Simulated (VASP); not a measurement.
# As (grey arsenic): convergence with the k-mesh and precision settings, part 3 of 3

How sensitive are energy, pressure and forces of As (grey arsenic) to the k-mesh and precision settings? The series runs use PBEsol. The atoms of the start are displaced at random from the sites of a R-3m cell.

VASP 6.6.1; PBEsol; plane waves and PAW (As).

Still holding for the runs below: The k-mesh is coarse for a metal.

So far. Step 15 (Precision settings: PREC = Accurate): Against the first of the series the energy stays within 0.01 meV an atom and the pressure within 0.01 GPa, after 10 cycles in 49 s. Step 16 (Precision settings: LREAL = Auto): Against PREC = Accurate, on which this run builds, the energy moves by -0.43 meV an atom and the pressure by +0.01 GPa, after 10 cycles in 85 s.

The database entry behind the starting cell differs from later determinations by our own check (old inner coordinate), so it need not match the best structure at ambient conditions.

### Step 17. Precision settings: ADDGRID on

INCAR reads:

```
SYSTEM = As
PREC = Accurate
ENCUT = 400
EDIFF = 1E-06
NELM = 100
ISMEAR = -1
SIGMA = 0.05
LREAL = .FALSE.
ALGO = Normal
GGA = PS
NBANDS = 11
LORBIT = 11
LWAVE = .FALSE.
LCHARG = .FALSE.
KPAR = 2
ISIF = 2
ADDGRID = .TRUE.
```

POSCAR reads:

```
As
1.0
    1.8807968987      1.0858785957      3.5140619945
   -1.8807968987      1.0858785957      3.5140619945
    0.0000000000     -2.1717571915      3.5140619945
As
2
Direct
    0.7598200000      0.7727440000      0.7808240000
    0.2275240000      0.2275010000      0.2201290000
```

KPOINTS reads:

```
Automatic mesh
0
Gamma
9 9 9
0 0 0
```

PAW data sets: As (PBE family, release 64).

Run with:

```
$ mpirun -np 2 vasp_std
```

The program printed:

```text
[... set-up lines as in an earlier step ...]
 entering main loop
       N       E                     dE             d eps       ncg     rms          rms(c)
DAV:   1     0.229100047153E+02    0.22910E+02   -0.36718E+03  8062   0.614E+02
DAV:   2    -0.896519484178E+01   -0.31875E+02   -0.30541E+02 11289   0.104E+02
DAV:   3    -0.102315199113E+02   -0.12663E+01   -0.12614E+01  9806   0.217E+01
DAV:   4    -0.102376137088E+02   -0.60938E-02   -0.60932E-02  9200   0.171E+00
[...]
DAV:   8    -0.102019351511E+02   -0.10530E-04   -0.38905E-04  9170   0.127E-01    0.251E-02
DAV:   9    -0.102019499571E+02   -0.14806E-04   -0.37350E-05  9345   0.378E-02    0.110E-02
DAV:  10    -0.102019493459E+02    0.61127E-06   -0.27030E-06  8915   0.941E-03
   1 F= -.10201949E+02 E0= -.10201152E+02  d E =-.159459E-02
```

Wall time 52 s (2 MPI ranks of AMD EPYC 7R43, shared host); peak memory 0.53 GiB; 1.7 min of CPU time.

OUTCAR, selected parts (step 17):

```text
  Total        0.2880077      0.0673487     -0.1626319      0.0751600     -0.3248163     -0.1810230
  in kB       10.7159534      2.5058550     -6.0510727      2.7964923    -12.0854987     -6.7353548
  external PRESSURE =       2.3902452 kB  Pullay stress =       0.0000000 kB

 POSITION                                       TOTAL-FORCE (eV/Angst)
 -----------------------------------------------------------------------------------
     -0.02431     -0.03158      8.12939         0.139498      0.236370     -0.285599
      0.00004      0.01604      2.37253        -0.139498     -0.236370      0.285599
 -----------------------------------------------------------------------------------
    total drift:                               -0.000000     -0.000000      0.000000

  FREE ENERGIE OF THE ION-ELECTRON SYSTEM (eV)
  ---------------------------------------------------
  free  energy   TOTEN  =       -10.2019493459 eV

  energy  without entropy=      -10.2003547572  energy(sigma->0) =      -10.20115205

[... 2 parts as in an earlier step ...]

[... 1 further part left out ...]
[key lines of the parts left out:]
E-fermi :   5.3222
```

Against PREC = Accurate, on which this run builds, the energy stays within 0.01 meV an atom and the pressure within 0.01 GPa, after 10 cycles in 52 s.

### Step 18. Precision settings: LASPH on

Edit INCAR of step 17 so:

```diff
@@ -16,2 +16,2 @@
 ISIF = 2
-ADDGRID = .TRUE.
+LASPH = .TRUE.
```

POSCAR is that of step 17.

KPOINTS is that of step 17.

Run with:

```
$ mpirun -np 2 vasp_std
```

The program printed:

```text
[... set-up lines as in an earlier step ...]
 entering main loop
       N       E                     dE             d eps       ncg     rms          rms(c)
[... 5 cycles as in an earlier step ...]
DAV:   6    -0.102160783597E+02    0.21551E-01   -0.60328E-03  8981   0.454E-01    0.203E+00
DAV:   7    -0.102040833763E+02    0.11995E-01   -0.13112E-02  8792   0.688E-01    0.672E-02
DAV:   8    -0.102041030910E+02   -0.19715E-04   -0.36219E-04  9185   0.124E-01    0.228E-02
DAV:   9    -0.102041173158E+02   -0.14225E-04   -0.29732E-05  9368   0.346E-02    0.118E-02
DAV:  10    -0.102041168038E+02    0.51200E-06   -0.22798E-06  7586   0.874E-03
   1 F= -.10204117E+02 E0= -.10203323E+02  d E =-.158719E-02
```

It took 50 s on 2 MPI ranks; peak memory 0.38 GiB.

From OUTCAR (step 18):

```text
  Total        0.2833506      0.0638961     -0.1603797      0.0747280     -0.3241776     -0.1805699
  in kB       10.5426770      2.3773934     -5.9672772      2.7804167    -12.0617321     -6.7184953
  external PRESSURE =       2.3175977 kB  Pullay stress =       0.0000000 kB

 POSITION                                       TOTAL-FORCE (eV/Angst)
 -----------------------------------------------------------------------------------
     -0.02431     -0.03158      8.12939         0.139370      0.236376     -0.281784
      0.00004      0.01604      2.37253        -0.139370     -0.236376      0.281784
 -----------------------------------------------------------------------------------
    total drift:                                0.000001      0.000001      0.000000

  FREE ENERGIE OF THE ION-ELECTRON SYSTEM (eV)
  ---------------------------------------------------
  free  energy   TOTEN  =       -10.2041168038 eV

  energy  without entropy=      -10.2025296134  energy(sigma->0) =      -10.20332321

[... 2 parts as in an earlier step ...]

[... 1 further part left out ...]
[key lines of the parts left out:]
E-fermi :   5.3237
```

Against PREC = Accurate, on which this run builds, the energy moves by -1.09 meV an atom and the pressure by -0.01 GPa, after 10 cycles in 50 s.

### Step 19. The precision settings series as a table

This step: convergence of PBEsol results with the precision; plane waves and PAW (VASP 6.6.1).

No new run; the numbers come from the runs before.

Differences are taken from the run with PREC = Normal. Results of the series, by row:

```csv
setting,status,energy less the reference (meV/atom),pressure (GPa),largest force difference (meV/Å),SCF cycles,wall time (s)
PREC = Low,converged,-0.009175,0.238,0.554,10,22
PREC = Medium,converged,0.02142,0.239,0.241,10,22
PREC = Normal,converged,0,0.2387,0,10,24
PREC = Single,converged,0.02139,0.239,0.241,10,48
PREC = Accurate,converged,-0.005385,0.2389,0.077,10,49
LREAL = Auto,converged,-0.4383,0.2451,2.573,10,85
ADDGRID = .TRUE.,converged,-0.005295,0.239,0.098,10,52
LASPH = .TRUE.,converged,-1.091,0.2318,3.803,10,50
```

### Step 20. Outcome

- k-mesh from which the energy stays within 10 meV/atom of the reference: 9 9 9
- k-mesh from which the energy stays within 1 meV/atom of the reference: none before the reference itself
- k-mesh from which the pressure stays within 0.2 GPa of the reference: 6 6 6
- spread of the pressure over the k-mesh: 12.3 GPa
- spread of the energy over the k-mesh: 1051 meV/atom
- spread of the pressure over the precision settings: 0.0133 GPa
- spread of the energy over the precision settings: 1.11 meV/atom

In words: No run before the reference (13 13 13) settles within 1 meV an atom of it; the nearest step is off by -1.6 meV an atom, -0.03 GPa, 3.5 meV/Å in forces. The pressure holds within 0.2 GPa from 6 6 6 on. The energy swings above and below the reference, since the sum over k-points is not variational. A metal's Fermi surface slows this convergence. The gap in the table jumps with the points that each mesh happens to hold, and is no measure of convergence. Among the precision settings, LASPH = .TRUE. moves the energy most against PREC = Accurate (-1.1 meV an atom). The fastest converged run is PREC = Low, at 22 s against 49 s; on a shared host such times are rough. LREAL = Auto is slower here: projection in real space pays only in large cells. Differences are taken from the run with 13 13 13, which is itself not the exact limit. The runs at 2 2 2; 3 3 3; 4 4 4 are over 30 meV an atom or 2 GPa off and describe the material poorly.

[Lines on the potential files, build, host, timing and source positions are cut from VASP's logs without a mark.]

[Logs are printed without paths, hosts, clocks, repeated set-up lines and the standing remarks that a program may print on its own settings, such as how far it seeks lower states.]

[Hosts, paths, dates, database ids (printed as entryN), source tags and the programs' standing remarks are cut or masked in the printed files.]

[A measured line is paired with the nearest computed mode of its activity, which favours agreement.]

[In band tables of VASP the shares of atoms and orbitals are scaled to a sum of 1 inside the atoms' spheres.]
